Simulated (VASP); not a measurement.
# Band-edge properties of Sb2Au (Fm-3m), part 2 of 3

Aim: the gap of Sb2Au, the masses at its band edges and their response to strain. The start is a cell from a database of measured crystal structures.

VASP 6.6.1, plane waves and PAW; the level of theory is named at each step.

Still holding for the runs below: This run has no spin polarisation. Its electron count is odd, so without a moment it is a metal by construction.

So far. Step 3 (Bands on a dense mesh): At 8.9 GPa the cell is away from the equilibrium volume of this level: left free, it would expand.

**4. Bands with spin-orbit coupling**

This step: PBE, spin-orbit coupling; plane waves and PAW (Sb, Au) (VASP 6.6.1).

Spin-orbit coupling can split and shift the band edges, more so for heavy elements, so the bands are solved again with spinors.

Input file INCAR:

```
SYSTEM = Sb2Au
PREC = Accurate
ENCUT = 400
EDIFF = 1E-06
NELM = 100
ISMEAR = 0
SIGMA = 0.02
LREAL = .FALSE.
ALGO = Normal
GGA = PE
LNONCOLLINEAR = .TRUE.
MAGMOM = 0 0 0 0 0 0 0 0 0
NBANDS = 32
GGA_COMPAT = .FALSE.
LASPH = .TRUE.
LSORBIT = .TRUE.
LMAXMIX = 4
LORBIT = 11
LWAVE = .FALSE.
LCHARG = .FALSE.
KPAR = 4
ISIF = 2
```

Input file POSCAR:

```
Sb2Au
1.0
    0.0000000000      3.3280000000      3.3280000000
    3.3280000000      0.0000000000      3.3280000000
    3.3280000000      3.3280000000      0.0000000000
Sb Au
2 1
Direct
    0.2500000000      0.2500000000      0.2500000000
    0.7500000000      0.7500000000      0.7500000000
    0.0000000000      0.0000000000      0.0000000000
```

Input file KPOINTS:

```
Automatic mesh
0
Gamma
8 8 8
0 0 0
```

Input file KPOINTS_OPT:

```
Line mode
16
Line-mode
Reciprocal
  0.00000000   0.00000000   0.00000000 GAMMA
  0.50000000   0.00000000   0.50000000 X

  0.50000000   0.00000000   0.50000000 X
  0.50000000   0.25000000   0.75000000 W

  0.50000000   0.25000000   0.75000000 W
  0.37500000   0.37500000   0.75000000 K

  0.37500000   0.37500000   0.75000000 K
  0.00000000   0.00000000   0.00000000 GAMMA

  0.00000000   0.00000000   0.00000000 GAMMA
  0.50000000   0.50000000   0.50000000 L

  0.50000000   0.50000000   0.50000000 L
  0.62500000   0.25000000   0.62500000 U

  0.62500000   0.25000000   0.62500000 U
  0.50000000   0.25000000   0.75000000 W

  0.50000000   0.25000000   0.75000000 W
  0.50000000   0.50000000   0.50000000 L

  0.50000000   0.50000000   0.50000000 L
  0.37500000   0.37500000   0.75000000 K

  0.62500000   0.25000000   0.62500000 U
  0.50000000   0.00000000   0.50000000 X
```

Potentials, in the order of the species: Sb and Au (PBE family, release 64).

The run is started by

```bash
mpirun -np 4 vasp_ncl
```

The program printed:

```text
[... set-up lines as in an earlier step ...]
 entering main loop
       N       E                     dE             d eps       ncg     rms          rms(c)
DAV:   1     0.101257464817E+03    0.10126E+03   -0.70676E+03  1864   0.899E+02
DAV:   2    -0.642361734126E+01   -0.10768E+03   -0.10194E+03  2136   0.194E+02
DAV:   3    -0.121972481941E+02   -0.57736E+01   -0.56327E+01  2272   0.462E+01
DAV:   4    -0.122721875489E+02   -0.74939E-01   -0.74808E-01  2064   0.572E+00
DAV:   5    -0.122732065537E+02   -0.10190E-02   -0.10190E-02  2264   0.740E-01    0.962E+00
DAV:   6    -0.116443978575E+02    0.62881E+00   -0.36222E+00  2008   0.204E+01    0.810E+00
DAV:   7    -0.115886496085E+02    0.55748E-01   -0.30804E-01  1920   0.565E+00    0.459E+00
DAV:   8    -0.115758711176E+02    0.12778E-01   -0.52614E-02  2080   0.183E+00    0.173E+00
DAV:   9    -0.115728697964E+02    0.30013E-02   -0.79888E-03  2056   0.932E-01    0.203E-01
DAV:  10    -0.115723263101E+02    0.54349E-03   -0.22994E-03  2104   0.471E-01    0.115E-01
DAV:  11    -0.115723885318E+02   -0.62222E-04   -0.33663E-04  2008   0.110E-01    0.792E-02
DAV:  12    -0.115723846386E+02    0.38931E-05   -0.20130E-05  2216   0.436E-02    0.301E-02
DAV:  13    -0.115723855927E+02   -0.95404E-06   -0.16733E-06  1864   0.888E-03
   1 F= -.11572386E+02 E0= -.11572344E+02  d E =-.834717E-04  mag=     0.0000    -0.0000     0.0000
 Start KPOINTS_OPT (optional k-point list driver)
k-point batch [1-29\160]
       N       E                     dE             ncg
DAV:   1     0.518702688717E+04   -0.58406E+04     1856
DAV:   2     0.205284916502E+04   -0.31342E+04     2128
DAV:   3     0.190241366300E+04   -0.15044E+03     2312
DAV:   4     0.190013462958E+04   -0.22790E+01     2136
DAV:   5     0.190009137478E+04   -0.43255E-01     2368
DAV:   6     0.190009051402E+04   -0.86076E-03     2168
DAV:   7     0.190009048294E+04   -0.31080E-04     2392
DAV:   8     0.190009048207E+04   -0.86791E-06     1672
[...]
k-point batch [146-160\160]
       N       E                     dE             ncg
DAV:   1     0.961531942702E+04   -0.56098E+04      960
DAV:   2     0.800557846889E+04   -0.16097E+04     1128
DAV:   3     0.794404891814E+04   -0.61530E+02     1192
DAV:   4     0.794341981640E+04   -0.62910E+00     1112
DAV:   5     0.794340804831E+04   -0.11768E-01     1248
DAV:   6     0.794340773643E+04   -0.31188E-03     1120
DAV:   7     0.794340772478E+04   -0.11651E-04     1240
DAV:   8     0.794340772435E+04   -0.43228E-06      896
```

Elapsed: 88 s, on 4 MPI ranks of Intel Xeon 6975P-C (Granite Rapids), shared host; peak memory 1.4 GiB; 5.2 min of CPU time.

Parts of OUTCAR (step 4):

```text
The static configuration has the point symmetry O_h .

 Found     29 irreducible k-points:

   k-points           NKPTS =     29   k-points in BZ     NKDIM =     29   number of bands    NBANDS=     32

   NELECT =      21.0000    total number of electrons

 E-fermi :   8.9015

 k-point     1 :       0.0000    0.0000    0.0000
  band No.  band energies     occupation
    ...
     18       8.5350      1.00000
     19       8.6048      1.00000
     20       8.6048      1.00000
     21       8.6048      1.00000
     22       8.6048      1.00000
     23       9.7830      0.00000
     24       9.7830      0.00000
     25       9.7830      0.00000
     26       9.7830      0.00000
     27      10.4181      0.00000
    ...

 k-point     2 :       0.1250    0.0000    0.0000
  band No.  band energies     occupation
    ...
     16       7.0622      1.00000
     17       7.9315      1.00000
     18       7.9315      1.00000
     19       8.2480      1.00000
     20       8.2480      1.00000
     21       8.9918      0.00000
     22       8.9918      0.00000
     23       9.3211      0.00000
     24       9.3211      0.00000
     25       9.6860      0.00000
    ...

  Total        3.9982535      3.9982535      3.9982535      0.0000000      0.0000000     -0.0000000
  in kB       86.8962355     86.8962355     86.8962355      0.0000000      0.0000000     -0.0000000
  external PRESSURE =      86.8962355 kB  Pullay stress =       0.0000000 kB

 POSITION                                       TOTAL-FORCE (eV/Angst)
 -----------------------------------------------------------------------------------
      1.66400      1.66400      1.66400        -0.000000      0.000000     -0.000000
      4.99200      4.99200      4.99200         0.000000     -0.000000      0.000000
      0.00000      0.00000      0.00000        -0.000000      0.000000     -0.000000
 -----------------------------------------------------------------------------------
    total drift:                                0.000000     -0.000000     -0.000000

  FREE ENERGIE OF THE ION-ELECTRON SYSTEM (eV)
  ---------------------------------------------------
  free  energy   TOTEN  =       -11.5723855927 eV

  energy  without entropy=      -11.5723021210  energy(sigma->0) =      -11.57234386

 Spin-Orbit-Coupling matrix elements
 Ion:    1  E_soc:     -0.1246701
 Ion:    2  E_soc:     -0.1246701
 Ion:    3  E_soc:     -0.6026055

 total charge
# of ion       s       p       d       tot
------------------------------------------
    1        1.267   1.076   0.045   2.388
    2        1.267   1.076   0.045   2.388
    3        0.623   0.460   8.668   9.751
--------------------------------------------------
tot          3.156   2.611   8.759  14.526

 magnetization (x)
# of ion       s       p       d       tot
------------------------------------------
    1       -0.000   0.000  -0.000   0.000
    2        0.000   0.000  -0.000   0.000
    3       -0.000  -0.000  -0.000  -0.000
--------------------------------------------------
tot         -0.000   0.000  -0.000   0.000

 magnetization (y)
# of ion       s       p       d       tot
------------------------------------------
    1       -0.000   0.000   0.000  -0.000
    2        0.000   0.000   0.000   0.000
    3       -0.000   0.000   0.000  -0.000
--------------------------------------------------
tot          0.000   0.000   0.000   0.000

 magnetization (z)
# of ion       s       p       d       tot
------------------------------------------
    1        0.000   0.000   0.000   0.000
    2        0.000   0.000   0.000   0.000
    3       -0.000  -0.000   0.000  -0.000
--------------------------------------------------
tot         -0.000  -0.000   0.000   0.000

[... 7 parts as in an earlier step ...]

[... 5 further parts left out ...]
```

This step gave:

```yaml
bands: 32
irreducible_k_points: 29
free_energy_toten: -11.57 eV
fermi_energy: 8.902 eV
pressure: 8.690 GPa
```

The spin moment in the PAW sphere vanishes on all atoms.

On-site spin-orbit energy by atom:

```
atom  on-site spin-orbit energy (eV)
 Sb1                          -0.125
 Sb2                          -0.125
 Au3                          -0.603
```

Electronic bands along the path, in eV, zero at the Fermi level; # counts the bands kept:

```
          point    #17    #18    #19    #20   #21   #22   #23   #24
              Γ  -0.30  -0.30  -0.30  -0.30  0.88  0.88  0.88  0.88
0.53 of the way  -3.02  -3.02   0.79   0.79  1.31  1.31  1.90  1.90
              X  -3.55  -3.55   0.34   0.34  3.25  3.25  3.91  3.91
0.47 of the way  -2.75  -2.75   0.87   0.87  1.89  1.89  3.41  3.41
              W  -0.72  -0.72  -0.70  -0.70  2.01  2.01  3.24  3.24
0.47 of the way  -1.77  -1.77   0.40   0.40  1.76  1.76  2.99  2.99
              K  -2.46  -2.46   1.40   1.40  1.64  1.64  2.23  2.23
0.47 of the way  -1.51  -1.51  -1.04  -1.04  0.26  0.26  2.18  2.18
              Γ  -0.30  -0.30  -0.30  -0.30  0.88  0.88  0.88  0.88
0.47 of the way  -1.23  -1.23  -0.34  -0.34  0.35  0.35  0.52  0.52
              L  -2.16  -2.16  -1.56  -1.56  0.11  0.11  0.21  0.21
0.47 of the way  -1.90  -1.90  -0.39  -0.39  0.89  0.89  1.59  1.59
              U  -2.46  -2.46   1.40   1.40  1.64  1.64  2.23  2.23
0.47 of the way  -1.91  -1.91   0.56   0.56  1.72  1.72  2.91  2.91
              W  -0.72  -0.72  -0.70  -0.70  2.01  2.01  3.24  3.24
0.47 of the way  -1.24  -1.24  -0.80  -0.80  1.87  1.87  2.05  2.05
              L  -2.16  -2.16  -1.56  -1.56  0.11  0.11  0.21  0.21
0.53 of the way  -1.97  -1.97  -0.14  -0.14  1.06  1.06  1.90  1.90
              K  -2.46  -2.46   1.40   1.40  1.64  1.64  2.23  2.23
      jump to U  -2.46  -2.46   1.40   1.40  1.64  1.64  2.23  2.23
0.53 of the way  -3.16  -3.16   0.62   0.62  2.70  2.70  3.36  3.36
              X  -3.55  -3.55   0.34   0.34  3.25  3.25  3.91  3.91
```

Of the projections kept (Sb, Au), the largest for each band there; the rest of the weight can lie on other orbitals:

```
point      #17      #18      #19      #20      #21      #22      #23      #24
    Γ  Sb 0.51  Sb 0.51  Sb 0.51  Sb 0.51  Sb 0.72  Sb 0.72  Sb 0.72  Sb 0.72
    X  Au 0.83  Au 0.83  Au 0.74  Au 0.74  Sb 0.87  Sb 0.87  Sb 1.00  Sb 1.00
    W  Sb 0.68  Sb 0.68  Sb 0.62  Sb 0.62  Au 0.56  Au 0.56  Sb 0.99  Sb 0.99
    K  Au 0.62  Au 0.62  Sb 0.74  Sb 0.74  Sb 0.54  Sb 0.54  Sb 0.81  Sb 0.81
    Γ  Sb 0.51  Sb 0.51  Sb 0.51  Sb 0.51  Sb 0.72  Sb 0.72  Sb 0.72  Sb 0.72
    L  Sb 0.78  Sb 0.78  Sb 0.95  Sb 0.95  Sb 0.60  Sb 0.60  Sb 0.50  Sb 0.50
```

**5. Orbitals for bands with HSE06**

This step: PBE; plane waves and PAW (Sb, Au) (VASP 6.6.1).

The hybrid starts from PBE orbitals, which saves many expensive cycles.

Input file INCAR:

```
SYSTEM = Sb2Au
PREC = Accurate
ENCUT = 400
EDIFF = 1E-05
NELM = 100
ISMEAR = 0
SIGMA = 0.02
LREAL = .FALSE.
ALGO = Normal
GGA = PE
NBANDS = 16
LASPH = .TRUE.
LORBIT = 11
LWAVE = .TRUE.
LCHARG = .FALSE.
KPAR = 4
```

POSCAR is that of step 4.

Input file KPOINTS:

```
Automatic mesh
0
Gamma
4 4 4
0 0 0
```

The run is started by

```bash
mpirun -np 4 vasp_std
```

The program printed:

```text
[... set-up lines as in an earlier step ...]
 entering main loop
       N       E                     dE             d eps       ncg     rms          rms(c)
DAV:   1     0.942294277408E+02    0.94229E+02   -0.69437E+03   256   0.846E+02
DAV:   2    -0.886709446605E+01   -0.10310E+03   -0.10032E+03   336   0.183E+02
DAV:   3    -0.118448590247E+02   -0.29778E+01   -0.29619E+01   312   0.367E+01
DAV:   4    -0.118646915765E+02   -0.19833E-01   -0.19689E-01   312   0.340E+00
DAV:   5    -0.118650317674E+02   -0.34019E-03   -0.33996E-03   336   0.402E-01    0.834E+00
DAV:   6    -0.112668529942E+02    0.59818E+00   -0.38439E+00   272   0.184E+01    0.704E+00
DAV:   7    -0.112190259282E+02    0.47827E-01   -0.24848E-01   264   0.476E+00    0.394E+00
DAV:   8    -0.112073929999E+02    0.11633E-01   -0.43029E-02   304   0.147E+00    0.343E-01
DAV:   9    -0.112049790770E+02    0.24139E-02   -0.10594E-02   304   0.107E+00    0.129E-01
DAV:  10    -0.112050705319E+02   -0.91455E-04   -0.65324E-04   296   0.154E-01    0.428E-02
DAV:  11    -0.112050741681E+02   -0.36363E-05   -0.22307E-05   240   0.412E-02
   1 F= -.11205074E+02 E0= -.11204512E+02  d E =-.112351E-02
 writing wavefunctions
```

The job ended after 2.8 s (4 MPI ranks; peak memory 0.65 GiB; 8.1 s of CPU time).

Parts of OUTCAR (step 5):

```text
   k-points           NKPTS =      8   k-points in BZ     NKDIM =      8   number of bands    NBANDS=     16

   NELECT =      21.0000    total number of electrons

 E-fermi :   9.0350

 k-point     1 :       0.0000    0.0000    0.0000
  band No.  band energies     occupation
    ...
      6       3.4360      2.00000
      7       3.4360      2.00000
      8       8.5419      2.00000
      9       8.5419      2.00000
     10       8.5419      2.00000
     11       9.3880      0.00000
     12       9.3880      0.00000
     13       9.3880      0.00000
     14      10.4120      0.00000
     15      11.4135      0.00000
    ...

  Total        4.1608096      4.1608096      4.1608096      0.0000000     -0.0000000      0.0000000
  in kB       90.4291562     90.4291562     90.4291562      0.0000000     -0.0000000      0.0000000
  external PRESSURE =      90.4291562 kB  Pullay stress =       0.0000000 kB

 POSITION                                       TOTAL-FORCE (eV/Angst)
 -----------------------------------------------------------------------------------
      1.66400      1.66400      1.66400         0.000000      0.000000      0.000000
      4.99200      4.99200      4.99200        -0.000000     -0.000000     -0.000000
      0.00000      0.00000      0.00000         0.000000      0.000000      0.000000
 -----------------------------------------------------------------------------------
    total drift:                                0.000000     -0.000000      0.000000

  FREE ENERGIE OF THE ION-ELECTRON SYSTEM (eV)
  ---------------------------------------------------
  free  energy   TOTEN  =       -11.2050741681 eV

  energy  without entropy=      -11.2039506583  energy(sigma->0) =      -11.20451241

[... 6 parts as in an earlier step ...]

[... 10 further parts left out ...]
```

The k-mesh is coarse for a metal.

This step gave:

| Item | Value |
| --- | --- |
| SCF cycles | 11 |
| bands | 16 |
| irreducible k-points | 8 |
| free energy (TOTEN) | -11.21 eV |
| energy at zero smearing | -11.20 eV |
| Fermi energy | 9.035 eV |
| pressure | 9.043 GPa |

The run ends at a pressure of 9.04 GPa.

[end of part 2 of 3]

[Lines on the potential files, build, host, timing and source positions are cut from VASP's logs without a mark.]

[Logs are printed without paths, hosts, clocks, repeated set-up lines and the standing remarks that a program may print on its own settings, such as how far it seeks lower states.]

[Hosts, paths, dates, database ids (printed as entryN), source tags and the programs' standing remarks are cut or masked in the printed files.]

[In band tables of VASP the shares of atoms and orbitals are scaled to a sum of 1 inside the atoms' spheres.]

[Gaps and slopes under strain along one axis are those of the sampled path and mesh points; where strain splits equal valleys, another of them can be the edge.]
